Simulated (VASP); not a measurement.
# ZrZn (R-3m) in VASP: notebook

Runs on ZrZn. Level: PBEsol. Tasks: single point.

Program: VASP 6.6.1. These are calculated values, not measurements. Logs are shortened: lines on timing, memory, paths and dates and some standing lists are left out, and cuts for length are marked.

## 1. The cell of the first run

The structure is trigonal, space group R-3m (No. 166). The conventional cell has a = 4.710 Å, b = 4.710 Å, c = 5.797 Å, α = 90.00°, β = 90.00°, γ = 120.00°. Within 3.8 Å of Zr (site symmetry -3m) lie 8 Zn at 2.89 to 2.90 Å and 6 Zr at 3.34 Å. Zn (site symmetry -3m) has 8 Zr at 2.89 to 2.90 Å and 6 Zn at 3.34 Å within 3.8 Å.

## 2. Single point, PBEsol

Input file INCAR:

```
SYSTEM = ZrZn
PREC = Accurate ; ENCUT = 520
EDIFF = 1E-6 ; ISMEAR = -1
SIGMA = 0.1 ; LREAL = .False.
LASPH = .True. ; NELM = 80
ALGO = Normal ; ISIF = 2
LWAVE = .False. ; LCHARG = .False.
GGA = PS ; NBANDS = 19
```

Input file KPOINTS:

```
Automatic mesh
0
Gamma
  10 10 10
  0 0 0
```

Input file POSCAR:

```
ZrZn
1.0
    3.3360000000      0.0055600000      0.0055600000
    0.0055600000      3.3360000000      0.0055600000
    0.0055600000      0.0055600000      3.3360000000
Zr Zn
1 1
Direct
    0.5000000000      0.5000000000      0.5000000000
    0.0000000000      0.0000000000      0.0000000000
```

Potentials or basis: VASP PAW PBE potentials, release 64 (Zr_sv, Zn).

On the command line:

```bash
$ cat potpaw_PBE.64/Zr_sv/POTCAR potpaw_PBE.64/Zn/POTCAR > POTCAR
$ mpirun -np 1 vasp_std > vasp.out
```

OUTCAR:

```text
SYSTEM = ZrZn
   PREC = Accurate
   ENCUT = 520
   EDIFF = 1E-6
   ISMEAR = -1
   LREAL = .False.
   LASPH = .True.
   NELM = 80
   ISIF = 2
   GGA = PS

 ion  position               nearest neighbor table
   1  0.500  0.500  0.500-   2 2.89   2 2.89   2 2.89   2 2.89   2 2.89   2 2.89   2 2.90   2 2.90

   2  0.000  0.000  0.000-   1 2.89   1 2.89   1 2.89   1 2.89   1 2.89   1 2.89   1 2.90   1 2.90

  LATTYP: Found a trigonal (rhomboedric) cell.
 ALAT       =     3.3360092667
 COS(alpha) =     0.0033360926

  Lattice vectors:

 A1 = (   3.3360000000,   0.0055600000,   0.0055600000)
 A2 = (   0.0055600000,   3.3360000000,   0.0055600000)
 A3 = (   0.0055600000,   0.0055600000,   3.3360000000)

Analysis of symmetry for initial positions (statically):
=====================================================================
 Subroutine PRICEL returns:
 Original cell was already a primitive cell.

 Routine SETGRP: Setting up the symmetry group for a
 trigonal (rhombohedral) supercell.

 Subroutine GETGRP returns: Found 12 space group operations
 (whereof 12 operations were pure point group operations)
 out of a pool of 12 trial point group operations.

The static configuration has the point symmetry D_3d.

Analysis of symmetry for dynamics (positions and initial velocities):
=====================================================================
 Subroutine PRICEL returns:
 Original cell was already a primitive cell.

 Routine SETGRP: Setting up the symmetry group for a
 trigonal (rhombohedral) supercell.

 Subroutine GETGRP returns: Found 12 space group operations
 (whereof 12 operations were pure point group operations)
 out of a pool of 12 trial point group operations.

The dynamic configuration has the point symmetry D_3d.

 Subroutine INISYM returns: Found 12 space group operations
 (whereof 12 operations are pure point group operations),
 and found     1 'primitive' translations

----------------------------------------------------------------------------------------

                                     Primitive cell

  volume of cell :      37.1257

  direct lattice vectors                    reciprocal lattice vectors
     3.336000000  0.005560000  0.005560000     0.299761854 -0.000498772 -0.000498772
     0.005560000  3.336000000  0.005560000    -0.000498772  0.299761854 -0.000498772
     0.005560000  0.005560000  3.336000000    -0.000498772 -0.000498772  0.299761854

  length of vectors
     3.336009267  3.336009267  3.336009267     0.299762684  0.299762684  0.299762684

  position of ions in fractional coordinates (direct lattice)
     0.500000000  0.500000000  0.500000000
     0.000000000  0.000000000  0.000000000

  ion indices of the primitive-cell ions
   primitive index   ion index
                 1           1
                 2           2

----------------------------------------------------------------------------------------

 KPOINTS: Automatic mesh

Automatic generation of k-mesh.
 Grid dimensions read from file:
 generate k-points for:   10   10   10

 Generating k-lattice:

  Cartesian coordinates                     Fractional coordinates (reciprocal lattice)
     0.029976185 -0.000049877 -0.000049877     0.100000000  0.000000000  0.000000000
    -0.000049877  0.029976185 -0.000049877     0.000000000  0.100000000  0.000000000
    -0.000049877 -0.000049877  0.029976185     0.000000000  0.000000000  0.100000000

  Length of vectors
     0.029976268  0.029976268  0.029976268

  Shift w.r.t. Gamma in fractional coordinates (k-lattice)
     0.000000000  0.000000000  0.000000000

 Subroutine IBZKPT returns following result:
 ===========================================

 Found    116 irreducible k-points:

 Following reciprocal coordinates:
            Coordinates               Weight
  0.000000  0.000000  0.000000      1.000000
  0.100000 -0.000000  0.000000      6.000000
  0.200000 -0.000000  0.000000      6.000000
  0.300000  0.000000  0.000000      6.000000
  0.400000 -0.000000  0.000000      6.000000
  0.500000 -0.000000  0.000000      3.000000
[... 16 lines left out ...]
  0.300000  0.300000 -0.000000      6.000000
  0.400000  0.300000 -0.000000     12.000000
 [... further k-points ...]
   k-points           NKPTS =    116   k-points in BZ     NKDIM =    116   number of bands    NBANDS=     19
   number of dos      NEDOS =    301   number of ions     NIONS =      2
   total plane-waves  NPLWV =  21952
   dimension x,y,z NGX =    28 NGY =   28 NGZ =   28
   dimension x,y,z NGXF=    56 NGYF=   56 NGZF=   56
   ions per type =               1   1
   NGX,Y,Z   is equivalent  to a cutoff of  13.95, 13.95, 13.95 a.u.
   NGXF,Y,Z  is equivalent  to a cutoff of  27.91, 27.91, 27.91 a.u.
 SYSTEM =  ZrZn
   PREC   = accura    normal or accurate (medium, high low for compatibility)
   ISTART =      0    job   : 0-new  1-cont  2-samecut
   ICHARG =      2    charge: 1-file 2-atom 10-const
   ISPIN  =      1    spin polarized calculation?
   LNONCOLLINEAR =      F non collinear calculations
   LSORBIT =      F    spin-orbit coupling
   LASPH  =      T    aspherical Exc in radial PAW
   ENCUT  =  520.0 eV  38.22 Ry    6.18 a.u.   6.20  6.20  6.20*2*pi/ulx,y,z
   NELM   =     80;   NELMIN=  2; NELMDL= -5     # of ELM steps
   EDIFF  = 0.1E-05   stopping-criterion for ELM
   LREAL  =      F    real-space projection
   EDIFFG = 0.1E-04   stopping-criterion for IOM
   NSW    =      0    number of steps for IOM
   IBRION =     -1    ionic relax: 0-MD 1-quasi-New 2-CG
   NFREE  =      0    steps in history (QN), initial steepest desc. (CG)
   ISIF   =      2    stress and relaxation
   ISYM   =      2    0-nonsym 1-usesym 2-fastsym
   POTIM  = 0.5000    time-step for ionic-motion
   TEBEG  =    0.0;   TEEND  =   0.0 temperature during run
   PSTRESS=    0.0 pullay stress
   NELECT =      24.0000    total number of electrons
   NUPDOWN=      -1.0000    fix difference up-down
   EMIN   =  10.00;   EMAX   =-10.00  energy-range for DOS
   EFERMI =   0.00;   METHOD = LEGACY
   ISMEAR =    -1;   SIGMA  =   0.10  broadening in eV -4-tet -1-fermi 0-gaus
   EFERMI_NEDOS =   21; number of points for ismear=-14 and -15
   IALGO  =     38    algorithm
   IMIX   =      4    mixing-type and parameters
     AMIX     =   0.40;   BMIX     =  1.00
     AMIX_MAG =   1.60;   BMIX_MAG =  1.00
  volume/ion in A,a.u.               =      18.56       125.27
  Fermi-wavevector in a.u.,A,eV,Ry     =   1.415534  2.674972 27.262503  2.003737
  Thomas-Fermi vector in A             =   2.536963
   LORBIT       =      0    0 simple, 1 ext, 2 COOP (PROOUT), +10 PAW based schemes
   GGA     = PS    functional components
   LHFCALC =     F    Hartree Fock is set to
   AEXX    =    0.0000 exact exchange contribution
   IVDW    =     0    specifies the selected vdW correction
   LEPSILON=     F    determine dielectric tensor
   LRPA    =     F    only Hartree local field effects (RPA)
 non-spin polarized calculation
  energy-cutoff  :      520.00
  volume of cell :       37.13
 maximum number of plane-waves:      1021
 NGX is ok and might be reduce to    28
   NGX = 13   NGY = 13   NGZ = 13

 number of electron      23.9999992 magnetization

 Free energy of the ion-electron system (eV)
  ---------------------------------------------------
  ext. energy  EPLUGINS =         0.00000000
  ---------------------------------------------------
  free energy    TOTEN  =       -11.25796476 eV

  energy without entropy =      -11.23133705  energy(sigma->0) =      -11.24465091

 E-fermi :   6.6607     XC(G=0): -11.5894

 val. band max:        6.5502353717   @ k =  -0.2000   0.5000   0.1000
 cond. band min:       6.6951328508   @ k =   0.5000   0.3000   0.0000
 fundamental gap:      0.1448974791
 Fermi energy:         6.6606529306

 k-point     1 :       0.0000    0.0000    0.0000
  band No.  band energies     occupation
      1     -42.1577      2.00000
      2     -20.0455      2.00000
      3     -20.0455      2.00000
      4     -20.0407      2.00000
      5      -1.2260      2.00000
      6      -0.6250      2.00000
[... 11 lines left out ...]
     18      12.1079      0.00000
     19      17.8655      0.00000

 k-point     2 :       0.1000   -0.0000    0.0000
  band No.  band energies     occupation
      1     -42.1548      2.00000
      2     -20.0822      2.00000
      3     -20.0424      2.00000
      4     -20.0390      2.00000
      5      -1.0569      2.00000
      6      -0.6121      2.00000
[... 11 lines left out ...]
     18      12.7936      0.00000
     19      18.3591      0.00000

 k-point     3 :       0.2000   -0.0000    0.0000
  band No.  band energies     occupation
      1     -42.1472      2.00000
      2     -20.1807      2.00000
      3     -20.0341      2.00000
      4     -20.0309      2.00000
      5      -0.6157      2.00000
      6      -0.5782      2.00000
[... 11 lines left out ...]
     18      14.0684      0.00000
     19      17.6154      0.00000

 k-point     4 :       0.3000    0.0000    0.0000
  band No.  band energies     occupation
      1     -42.1378      2.00000
      2     -20.3002      2.00000
      3     -20.0239      2.00000
      4     -20.0207      2.00000
      5      -0.5359      2.00000
      6      -0.4564      2.00000
[... 11 lines left out ...]
     18      15.5012      0.00000
     19      16.4587      0.00000

 k-point     5 :       0.4000   -0.0000    0.0000
  band No.  band energies     occupation
      1     -42.1302      2.00000
      2     -20.3950      2.00000
      3     -20.0157      2.00000
      4     -20.0124      2.00000
      5      -0.5015      2.00000
      6      -0.3849      2.00000
[... 11 lines left out ...]
     18      16.9811      0.00000
     19      17.0292      0.00000
[... 334 lines left out ...]
      2     -20.2833      2.00000
      3     -20.1525      2.00000
      4     -20.0104      2.00000
      5      -0.5145      2.00000
      6      -0.4433      2.00000
[... 11 lines left out ...]
     18      16.2672      0.00000
     19      16.8781      0.00000

 k-point    22 :      -0.2000    0.2000    0.0000
  band No.  band energies     occupation
      1     -42.1369      2.00000
      2     -20.1742      2.00000
      3     -20.1581      2.00000
      4     -20.0208      2.00000
      5      -0.5415      2.00000
      6      -0.4356      2.00000
[... 11 lines left out ...]
     18      15.3159      0.00000
     19      17.5458      0.00000

 k-point    23 :       0.3000    0.3000   -0.0000
  band No.  band energies     occupation
      1     -42.1185      2.00000
      2     -20.2726      2.00000
      3     -20.2610      2.00000
      4     -19.9996      2.00000
      5      -0.5265      2.00000
      6      -0.4925      2.00000
[... 11 lines left out ...]
     18      16.2928      0.00000
     19      16.5021      0.00000

 k-point    24 :       0.4000    0.3000   -0.0000
  band No.  band energies     occupation
      1     -42.1111      2.00000
      2     -20.3577      2.00000
      3     -20.2540      2.00000
      4     -19.9909      2.00000
      5      -0.5474      2.00000
      6      -0.5128      2.00000
[... 11 lines left out ...]
     18      15.4468      0.00000
     19      16.4507      0.00000

 [... further k-points ...]
[... 5 lines left out ...]
  --------------------------------------------------------------------------------------
  -------------------------------------------------------------------------------------
  Total       -0.9278813     -0.9278813     -0.9278813     -0.0515665     -0.0515665     -0.0515665
  in kB      -40.0431755    -40.0431755    -40.0431755     -2.2253784     -2.2253784     -2.2253784
  external PRESSURE =     -40.0431755 kB  Pullay stress =       0.0000000 kB

 VOLUME and BASIS-vectors are now :
 -----------------------------------------------------------------------------
  energy-cutoff  :      520.00
  volume of cell :       37.13
      direct lattice vectors                 reciprocal lattice vectors
     3.336000000  0.005560000  0.005560000     0.299761854 -0.000498772 -0.000498772
     0.005560000  3.336000000  0.005560000    -0.000498772  0.299761854 -0.000498772
     0.005560000  0.005560000  3.336000000    -0.000498772 -0.000498772  0.299761854

 POSITION                                       TOTAL-FORCE (eV/Angst)
 -----------------------------------------------------------------------------------
      1.67356      1.67356      1.67356        -0.000000      0.000000      0.000000
      0.00000      0.00000      0.00000         0.000000     -0.000000      0.000000
 -----------------------------------------------------------------------------------
    total drift:                               -0.000000      0.000000      0.000000

  FREE ENERGIE OF THE ION-ELECTRON SYSTEM (eV)
  ---------------------------------------------------
  free  energy   TOTEN  =       -11.2579647566 eV

  energy  without entropy=      -11.2313370545  energy(sigma->0) =      -11.24465091
```

Wall time 1.8 min (1 thread of Intel Xeon 8259CL, shared host); peak memory 0.22 GiB.

Results:

```yaml
Free_energy: -11.2580 eV
Pressure: -4.0 GPa
Band_gap_on_the_k_mesh: zero (bands 12 and 13 overlap by 0.30 eV)
```

Levels at points of the mesh, in eV from the Fermi level:
```csv
k point,band 9,band 10,band 11,band 12,band 13,band 14,band 15,band 16
"(0.00, 0.00, 0.00)",-6.96,-6.95,-0.89,-0.89,3.43,3.43,3.44,5.45
"(0.50, 0.00, 0.00)",-6.92,-4.26,-4.08,-0.60,0.68,0.70,3.50,5.06
"(0.50, 0.50, 0.00)",-6.74,-4.37,-0.44,-0.30,-0.27,2.04,2.04,4.77
"(0.50, 0.50, 0.50)",-6.73,-2.72,-2.70,-2.70,0.35,4.91,4.91,5.72
```

Caveat: the cell stands under tension; the PAW data sets were made with another functional, which shifts forces and pressure a little.

## 3. Single point, PBEsol

Input file INCAR:

```
PREC = Accurate
ENCUT = 520
EDIFF = 1E-6
ISMEAR = -1
SIGMA = 0.1
LREAL = False
LASPH = True
NELM = 60
ALGO = Normal
ISIF = 2
LWAVE = False
LCHARG = False
GGA = PS
NBANDS = 19
```

Input file KPOINTS:

```
Automatic mesh
0
Gamma
  10 10 10
```

Input file POSCAR:

```
ZrZn
1.0
    3.3360000000      0.0111200000      0.0111200000
    0.0111200000      3.3360000000      0.0111200000
    0.0111200000      0.0111200000      3.3360000000
Zr Zn
1 1
Direct
    0.5000000000      0.5000000000      0.5000000000
    0.0000000000      0.0000000000      0.0000000000
```

Potentials or basis: VASP PAW PBE potentials, release 64 (Zr_sv, Zn).

On the command line:

```bash
$ cat potpaw_PBE.64/Zr_sv/POTCAR potpaw_PBE.64/Zn/POTCAR > POTCAR
$ mpirun -np 1 vasp_std > vasp.out
```

Wall time 92 s (1 thread of Intel Xeon 8259CL, shared host); peak memory 0.22 GiB.

It converged, with:

- Free energy: -11.2572 eV
- Pressure: -4.0 GPa
- Band gap on the k mesh: zero (bands 12 and 13 overlap by 0.28 eV)

Stress tensor (GPa, compression positive):
```
-4.00 -0.44 -0.44
-0.44 -4.00 -0.44
-0.44 -0.44 -4.00
```

Levels at points of the mesh, in eV from the Fermi level:
```csv
k point,band 8,band 9,band 10,band 11,band 12,band 13,band 14,band 15,band 16,band 17
"(0.00, 0.00, 0.00)",-6.96,-6.96,-6.94,-0.89,-0.89,3.43,3.43,3.45,5.45,5.45
"(0.50, 0.00, 0.00)",-7.00,-6.92,-4.26,-4.08,-0.60,0.66,0.72,3.50,5.06,8.79
"(0.50, 0.50, 0.00)",-7.10,-6.74,-4.37,-0.44,-0.32,-0.25,2.03,2.05,4.77,6.83
"(0.50, 0.50, 0.50)",-6.73,-6.73,-2.73,-2.70,-2.70,0.35,4.91,4.91,5.67,5.81
```

Caveat: the cell stands under tension; the PAW data sets were made with another functional, which shifts forces and pressure a little.

## 4. Single point, PBEsol

Input file INCAR:

```
PREC = Accurate
ENCUT = 520
EDIFF = 1E-6
ISMEAR = -1
SIGMA = 0.1
LREAL = F
LASPH = T
NELM = 80
ALGO = Normal
ISIF = 2
LWAVE = F
LCHARG = F
GGA = PS
NBANDS = 19
```

Input file KPOINTS:

```
regular mesh
0
Gamma
  10 10 10
```

Input file POSCAR:

```
ZrZn
1.0
    3.3360000000      0.0166800000      0.0166800000
    0.0166800000      3.3360000000      0.0166800000
    0.0166800000      0.0166800000      3.3360000000
Zr Zn
1 1
Direct
    0.5000000000      0.5000000000      0.5000000000
    0.0000000000      0.0000000000      0.0000000000
```

On the command line:

```bash
$ cat potpaw_PBE.64/Zr_sv/POTCAR potpaw_PBE.64/Zn/POTCAR > POTCAR
$ mpirun -np 1 vasp_std > vasp.out
```

Wall time 1.7 min (1 thread of Intel Xeon 8259CL, shared host); peak memory 0.22 GiB.

Results (log left out):

```
Free energy            : -11.2560 eV
Pressure               : -4.0 GPa
Band gap on the k mesh : zero (bands 12 and 13 overlap by 0.26 eV)
```

Stress tensor (GPa, compression positive):
```
-3.98 -0.65 -0.65
-0.65 -3.98 -0.65
-0.65 -0.65 -3.98
```

Levels at points of the mesh, in eV from the Fermi level:
| k point | band 8 | band 9 | band 10 | band 11 | band 12 | band 13 | band 14 | band 15 | band 16 | band 17 |
| --- | --- | --- | --- | --- | --- | --- | --- | --- | --- | --- |
| (0.00, 0.00, 0.00) | -6.96 | -6.96 | -6.94 | -0.89 | -0.89 | 3.42 | 3.42 | 3.45 | 5.45 | 5.45 |
| (0.50, 0.00, 0.00) | -6.99 | -6.92 | -4.26 | -4.08 | -0.61 | 0.65 | 0.73 | 3.50 | 5.06 | 8.79 |
| (0.50, 0.50, 0.00) | -7.10 | -6.74 | -4.37 | -0.44 | -0.34 | -0.23 | 2.03 | 2.05 | 4.77 | 6.83 |
| (0.50, 0.50, 0.50) | -6.74 | -6.74 | -2.74 | -2.69 | -2.69 | 0.35 | 4.91 | 4.91 | 5.62 | 5.84 |

Caveat: the cell stands under tension; the PAW data sets were made with another functional, which shifts forces and pressure a little.

## 5. Overview

```tsv
cell	gap on the mesh (eV)	pressure (GPa)
a = 3.336 Å, angles 89.8°, 2 atoms	none	-4.0
a = 3.336 Å, angles 89.6°, 2 atoms	none	-4.0
a = 3.336 Å, angles 89.4°, 2 atoms	none	-4.0
```

Alike in all rows: task single point; level PBEsol; potentials or basis VASP PAW PBE potentials, release 64 (Zr_sv, Zn); no spin polarisation; k mesh 10 × 10 × 10; cutoff (eV) 520; smearing fermi-dirac 0.1 eV.

Caveats: the cell stands under tension; the PAW data sets were made with another functional, which shifts forces and pressure a little.

Absolute energies hang on the potentials; compare differences alone.
